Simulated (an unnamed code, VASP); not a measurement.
# Cross-check of SiO2 between VASP and the unnamed code, part 3 of 3

One calculation is typed for both programs; each brings its own data sets. How far apart do they land? The cell is taken from a series of runs on this material, whose earlier steps may have relaxed, scaled, displaced or heated it; both programs get it as it stands.

VASP 6.6.1 and the unnamed code.

So far: The structure; VASP: zone-centre phonons, PBEsol.

**3. The unnamed code: zone-centre phonons, PBEsol**

Level of this step: the unnamed code beside VASP: Kohn-Sham DFT, plane waves, PBEsol (unnamed code).

The unnamed code runs on its PAW soft_1 files.

The same cell, functional and mesh now go to the unnamed code.

The input, input.yaml:

```yaml
crystal:
  lattice:
    - [5.0596307129, 0.0, 0.0]
    - [-2.5298153564, 4.3817687311, 0.0]
    - [0.0, 0.0, 8.596958993]
  atoms:
    - { symbol: Si, position: [0.6666666667, 0.3333333333, 0.9371532998] }
    - { symbol: Si, position: [0.6666666667, 0.3333333333, 0.5628467002] }
    - { symbol: Si, position: [0.3333333333, 0.6666666667, 0.0628467002] }
    - { symbol: Si, position: [0.3333333333, 0.6666666667, 0.4371532998] }
    - { symbol: O, position: [0.0, 0.413217234, 0.0] }
    - { symbol: O, position: [0.413217234, 0.413217234, 0.5] }
    - { symbol: O, position: [0.586782766, 0.0, 0.5] }
    - { symbol: O, position: [0.586782766, 0.586782766, 0.0] }
    - { symbol: O, position: [0.0, 0.586782766, 0.5] }
    - { symbol: O, position: [0.6666666667, 0.3333333333, 0.75] }
    - { symbol: O, position: [0.3333333333, 0.6666666667, 0.25] }
    - { symbol: O, position: [0.413217234, 0.0, 0.0] }
kpoints:
  mp_grid: { grid: [6, 6, 4] }
hamiltonian:
  xc: pbesol
  pseudopotentials: { kind: paw, paw: { folder: soft_1 }, xc_functional: pbe }
scf:
  occupations: { method: fixed }
output:
  eigenvalues: true
basis:
  ecutwfc: 600.0
phonons:
  method: dfpt
  dielectric: true
  rigid_motions: translations
```

Started as:

```sh
$ dft run input.yaml --threads 4 --pin off --max-ram 16384MiB --backend cpu --events-out ev --progress --plain --runs-dir out
```

Numbers of over 12 decimals in the logs are rounded to 6 here.

Output:

```text
Engine: dft, aarch64-unknown-linux-gnu
Pseudopotentials: kind: paw
Pseudopotential: Si, paw, valence charge 4, recommended cutoff 420 eV (normal), soft_1/Si.paw
Pseudopotential: O, paw, valence charge 6, recommended cutoff 420 eV (normal), soft_1/O.paw
Functional definition: PBEsol
  exchange = pbesol_x
  correlation = pbesol_c
Crystal: 12 atoms, lattice volume = 190.596 Å³
Basis set: ecut = 600 eV, 6365 PW (Γ), exchange–correlation on 90×90×144 points (8 copies of the dense FFT grid, shifted against one another)
Bands: 44, of which v1, the nominal top of the filled ones, is band 32 counted from 1 (31 counted from 0)
Symmetry: 12 space group operations
k-points: 76 of 144 (irreducible under 1 space group operation, time reversal used)
Non-local potential: Si, projectors of the file, l = 0: 2, l = 1: 2, l = 2: 1
Non-local potential: O, projectors of the file, l = 0: 2, l = 1: 2, l = 2: 1
PAW form: soft (Blöchl's): semilocal exchange-correlation on the pseudo side does not see the compensation charge
PAW frozen core: Si, regenerated for the run's functional, and the local potential with it (the file was generated under x = pbe(κ = 0.804, μ = 0.219515), c = pbe(β = 0.066725))
PAW frozen core: O, regenerated for the run's functional, and the local potential with it (the file was generated under x = pbe(κ = 0.804, μ = 0.219515), c = pbe(β = 0.066725))
PAW one-centre angular grid: Si, 110 points (default); XC on 64 Gauss nodes
PAW one-centre angular grid: O, 110 points (default); XC on 64 Gauss nodes
Initial density: superposition of atomic densities (chi_scale 0.1, normalization cell, long waves kept (reshape's long-wave potential 0.01 eV rms))
Initial wavefunctions: pseudopotential atomic-orbital guess
Functional: x = pbesol(κ = 0.804, μ = 0.123457), c = pbesol(β = 0.046)
SCF iter   1: F=—  HF=-6992.800811 eV  |F-HF|=—  |Δ(HF+E_count)|=         —  Δρ=1.12e-1  dr2=2.22e1  ethr=3.10e-3  ⟨swp⟩=4.8  Hψ=13518  notcnv=0  defer=665
preconditioner: auto → Resta (q_TF=auto, 2.275 Å⁻¹)  ε∞=2.5  [insulator: Δε(μ)=7.112 eV  Ē_g=17.770 eV  n_scr=36 (ndim 8)  ℏωp=21.5 eV  f_vac=0.181  ε∞_Penn≈2.5]
SCF iter   2: F=—  HF=-6986.661855 eV  |F-HF|=—  |Δ(HF+E_count)|=    6.14e0  Δρ=3.98e-2  dr2=1.22e0  ethr=3.10e-3  ⟨swp⟩=4.2  Hψ=9270  notcnv=0  defer=720
SCF iter   3: F=—  HF=-6986.505621 eV  |F-HF|=—  |Δ(HF+E_count)|=   1.56e-1  Δρ=1.86e-2  dr2=3.96e-1  ethr=1.90e-3  ⟨swp⟩=2.0  Hψ=3219  notcnv=0  defer=747
SCF iter   4: F=—  HF=-6986.495149 eV  |F-HF|=—  |Δ(HF+E_count)|=   1.05e-2  Δρ=1.59e-3  dr2=5.34e-3  ethr=6.19e-4  ⟨swp⟩=3.0  Hψ=5648  notcnv=0  defer=751
SCF iter   5: F=—  HF=-6986.505999 eV  |F-HF|=—  |Δ(HF+E_count)|=   1.09e-2  Δρ=5.21e-4  dr2=3.89e-4  ethr=8.34e-6  ⟨swp⟩=3.9  Hψ=5581  notcnv=0  defer=760
SCF iter   6: F=—  HF=-6986.506450 eV  |F-HF|=—  |Δ(HF+E_count)|=   4.51e-4  Δρ=8.05e-5  dr2=1.36e-5  ethr=6.07e-7  ⟨swp⟩=2.7  Hψ=5108  notcnv=0  defer=760
SCF iter   7: F=—  HF=-6986.506503 eV  |F-HF|=—  |Δ(HF+E_count)|=   5.31e-5  Δρ=3.29e-5  dr2=1.42e-6  ethr=2.12e-8  ⟨swp⟩=2.0  Hψ=5633  notcnv=0  defer=760
SCF iter   8: F=—  HF=-6986.506628 eV  |F-HF|=—  |Δ(HF+E_count)|=   1.24e-4  Δρ=2.12e-5  dr2=5.97e-7  ethr=2.22e-9  ⟨swp⟩=2.0  Hψ=5659  notcnv=0  defer=728
SCF iter   9: F=—  HF=-6986.506628 eV  |F-HF|=—  |Δ(HF+E_count)|=   7.17e-8  Δρ=6.78e-6  dr2=6.38e-8  ethr=9.33e-10  ⟨swp⟩=2.0  Hψ=4646  notcnv=0  defer=733
SCF iter  10: F=—  HF=-6986.506628 eV  |F-HF|=—  |Δ(HF+E_count)|=   3.24e-8  Δρ=1.42e-6  dr2=2.96e-9  ethr=9.97e-11  ⟨swp⟩=2.0  Hψ=5093  notcnv=0  defer=733
SCF iter  11: F=-6986.506628 eV  HF=-6986.506628 eV  |F-HF|=3.82e-11  |Δ(HF+E_count)|=   2.46e-9  Δρ=1.43e-7  dr2=3.69e-11  ethr=1.00e-12  ⟨swp⟩=18.3  Hψ=29851  notcnv=0
SCF 1 converged in 11 iterations: F = -6986.506628 eV  dr2 = 3.69e-11
  greatest PAW one-centre occupation: 0.858 electrons in one spin orbital (limit 2), on the O atom at site 4 (counted from 0), in its partial waves of l = 0
DFPT response loops at Γ: preconditioner auto → none (the input reference at scf.mixing.eps_inf says where Resta's filter doesn't serve); β = 0.50; Broyden in place of MSR1
SCF converged after 11 iterations
Free energy (F): -6986.506628 eV
Harris-Foulkes:  -6986.506628 eV  (|F-HF|=3.82e-11)
Internal energy: -6986.506628 eV  (E = F + TS)
E sigma→0 (E₀):  -6986.506628 eV
Fermi energy:    0.528228 eV
--- Per-component energies (eV) ---
  E_band       = -411.050863
  E_kinetic    = 1548.855729
  E_local      = -4897.309761  (includes V_loc(G=0)·N_el)
  E_nonlocal   = 511.061110
  E_hartree    = 1856.507321
  E_xc         = -792.372501
  E_vxc        = -920.943729  (∫ρ·V_xc dr)
  E_paw        = -3256.993791  (= ΣΔE_a)
  E_vpaw       = -365.730570  (= ΣTr[D̂ρ^β])
  E_aug_tail   = 0.001637  (compensation charges beyond the density's cutoff)
  E_ewald      = -1956.664918
  E_core_change = 0.408546  (= ΣΔE_core)
  E_smearing   = -0.000000  (= −TS)
  E_closure    = -0.000000  (closes the sum)
  Σ components = -6986.506628   (vs F -6986.506628, Δ=0.00e0)
--- Band table (eV; the first three rows and the last of 76) ---
  k-point 0: bands = [... 28 lower, -0.2920, -0.2654, 0.4687, 0.4687, 6.0647, 8.1795, 8.9028, 9.2794, ... 8 higher]
  k-point 1: bands = [... 28 lower, -0.2718, -0.0020, 0.2074, 0.5282, 6.2821, 7.6044, 9.4244, 9.4734, ... 8 higher]
  k-point 2: bands = [... 28 lower, -0.1151, -0.1151, 0.3392, 0.3392, 6.8515, 6.8515, 9.5836, 9.5836, ... 8 higher]
  k-point 75: bands = [... 28 lower, -0.2022, -0.2022, 0.1577, 0.1577, 8.6231, 8.6231, 9.1413, 9.1413, ... 8 higher]
--- Phonons (Γ-DFPT): 6 representative perturbations + reference, on 76 of 144 k-points (Σ response iterations 24) ---
  k mesh reduced under 1 symmetry operation, with k and −k counted as one. Each operation leaves every solved perturbation unchanged. A smaller set is not considered because the run solves the response to a homogeneous field
  ASR residual: 2.040e-4 → 0.000e0 eV/Å²; symmetrization residual: 7.423e-5 eV/Å²
  ASR residual per site (eV/Å²): 2.83e-5 2.83e-5 2.83e-5 2.83e-5 5.36e-5 5.36e-5 5.36e-5 5.36e-5 5.36e-5 2.04e-4 2.04e-4 5.36e-5
  Γ frequencies (cm⁻¹): -16.89 -16.89 -9.86 -9.86 0.00 0.00 0.00 242.36 251.67 251.67 279.11 284.99 284.99 330.25 358.90 358.90 414.26 433.17 433.17 433.56 433.56 465.32 676.64 750.30 758.24 758.24 758.99 758.99 1069.72 1069.72 1070.63 1070.63 1082.47 1147.96 1170.15 1242.90
  ε∞ (high-frequency dielectric tensor):
        2.173411     0.000000    -0.000000
        0.000000     2.173411     0.000000
        0.000000    -0.000000     2.189026
  softest optical mode at Γ: -16.89 cm⁻¹; the repairs (sum rule, projections) moved no ω² at Γ by more than (7.02 cm⁻¹)²
  Born effective charges Z* (e; rows j = field, columns β = displacement):
    site 0:
         3.34131   -0.31992    0.00000
         0.31992    3.34131    0.00000
         0.00000   -0.00000    3.48577
    site 1:
         3.34131    0.31992    0.00000
        -0.31992    3.34131   -0.00000
         0.00000    0.00000    3.48577
    site 2:
         3.34131    0.31992    0.00000
        -0.31992    3.34131    0.00000
         0.00000    0.00000    3.48577
    site 3:
         3.34131   -0.31992    0.00000
         0.31992    3.34131   -0.00000
         0.00000   -0.00000    3.48577
    site 4:
        -2.32394   -0.73682   -0.53087
        -0.73682   -1.47314   -0.30650
        -0.56550   -0.32649   -1.23188
    site 5:
        -2.32394    0.73682   -0.53087
         0.73682   -1.47314    0.30650
        -0.56550    0.32649   -1.23188
    site 6:
        -1.04774   -0.00000   -0.00000
        -0.00000   -2.74935   -0.61299
        -0.00000   -0.65298   -1.23188
    site 7:
[...]
site 8:
[...]
site 9:
[...]
site 10:
[...]
site 11:
[...]
Z* charge neutrality: 8.388e-5 e pre-enforcement
  k-mesh period / interband length: 30.4 Å / 1.01 Å = 30.18 at k = (0.0000, 0.0000, 0.0000), direct gap 5.596 eV — 14 or more, which is no proof of convergence
  optical modes at Γ without the LO–TO term, one row a degenerate level:
      ω (cm⁻¹)  modes    IR ((D/Å)²/amu)
[...]
optical modes at Γ + LO–TO along q̂ = [1.0000, 0.0000, 0.0000]:
      ω (cm⁻¹)  modes    IR ((D/Å)²/amu)
[...]
optical modes at Γ + LO–TO along q̂ = [0.0000, 1.0000, 0.0000]:
      ω (cm⁻¹)  modes    IR ((D/Å)²/amu)
[...]
optical modes at Γ + LO–TO along q̂ = [0.0000, 0.0000, 1.0000]:
      ω (cm⁻¹)  modes    IR ((D/Å)²/amu)
[...]
758.24      2             7.4375
        758.99      2             0.0000
       1069.72      2             0.0000
       1070.63      2           119.1580
       1129.34      1             2.8511
       1170.15      1             0.0000
       1242.90      1             0.0000
       1263.44      1            75.5846
```

Elapsed: 6 min, on 4 threads of Arm Neoverse V1, shared host; peak memory 4 GiB.

Reading the cycles: dr2 is the Hartree energy of the density residual (eV), the measure of convergence; HF is the Harris–Foulkes estimate of the energy, which meets the free energy F at convergence.

**4. Differences**

Known differences besides the potentials themselves: fixed occupations in the unnamed code, narrow Gaussian smearing in VASP; the unnamed code makes its cores anew for this functional, VASP keeps those of its PBE data sets. Total energies have different zeros and are not compared.

Both answers:

| quantity | unnamed code | VASP | difference |
| --- | --- | --- | --- |
| ε∞ xx | 2.17 | 2.16 | +0.46 % |
| ε∞ yy | 2.17 | 2.16 | +0.46 % |
| ε∞ zz | 2.19 | 2.18 | +0.49 % |
| Born charge of Si1 (mean of the diagonal) (e) | 3.39 | 3.36 | +0.03 |
| Born charge of O5 (mean of the diagonal) (e) | -1.68 | -1.66 | -0.02 |
| optical mode 1 to 2 (imaginary, printed as negative) (cm⁻¹) | -16.9 | -31.7 | +14.8 |
| optical mode 3 to 4 (imaginary, printed as negative) (cm⁻¹) | -9.9 | -26.0 | +16.1 |
| optical mode 5 (cm⁻¹) | 242.4 | 240.6 | +0.72 % |
| optical mode 6 to 7 (cm⁻¹) | 251.7 | 252.4 | -0.29 % |
| optical mode 8 (cm⁻¹) | 279.1 | 277.9 | +0.42 % |
| optical mode 9 to 10 (cm⁻¹) | 285.0 | 284.9 | +0.04 % |
| optical mode 11 (cm⁻¹) | 330.2 | 331.2 | -0.29 % |
| optical mode 12 to 13 (cm⁻¹) | 358.9 | 360.2 | -0.36 % |
| optical mode 14 (cm⁻¹) | 414.3 | 415.7 | -0.35 % |
| optical mode 15 to 16 (cm⁻¹) | 433.2 | 434.2 | -0.23 % |
| optical mode 17 to 18 (cm⁻¹) | 433.6 | 434.8 | -0.29 % |
| optical mode 19 (cm⁻¹) | 465.3 | 467.7 | -0.51 % |
| optical mode 20 (cm⁻¹) | 676.6 | 680.0 | -0.50 % |
| optical mode 21 (cm⁻¹) | 750.3 | 751.7 | -0.18 % |
| optical mode 22 to 23 (cm⁻¹) | 758.2 | 761.3 | -0.41 % |
| optical mode 24 to 25 (cm⁻¹) | 759.0 | 762.0 | -0.39 % |
| optical mode 26 to 27 (cm⁻¹) | 1069.7 | 1083.9 | -1.31 % |
| optical mode 28 to 29 (cm⁻¹) | 1070.6 | 1084.8 | -1.30 % |
| optical mode 30 (cm⁻¹) | 1082.5 | 1094.9 | -1.13 % |
| optical mode 31 (cm⁻¹) | 1148.0 | 1155.5 | -0.65 % |
| optical mode 32 (cm⁻¹) | 1170.2 | 1176.3 | -0.52 % |

Modes are paired by rising frequency, not by their patterns, so a pair may set unlike modes beside each other; they are those without the splitting of longitudinal modes.

**5. What came out**

```
r.m.s. difference of the optical zone-centre modes, each program's sorted by frequency (zone-centre phonons, PBEsol) : 8.1 cm⁻¹
difference in optical mode 26 to 27 (zone-centre phonons, PBEsol)                                                    : -1.3 %
```

The r.m.s. difference of the optical zone-centre modes, each program's sorted by frequency is 8.1 cm⁻¹ (zone-centre phonons, PBEsol). Among the rows given in per cent, the largest difference of the zone-centre phonons, PBEsol pair is in optical mode 26 to 27, -1.3 %. What causes the difference of the zone-centre phonons, PBEsol pair stays open here. How closely two codes agree says nothing of how well the functional describes the real material.

[Lines on the potential files, build, host, timing and source positions are cut from VASP's logs without a mark.]

[Logs are printed without paths, hosts, clocks, repeated set-up lines and the standing remarks that a program may print on its own settings, such as how far it seeks lower states.]

[Hosts, paths, dates, database ids (printed as entryN), source tags and the programs' standing remarks are cut or masked in the printed files.]

[VASP runs that did not converge can be left out without a line of their own.]
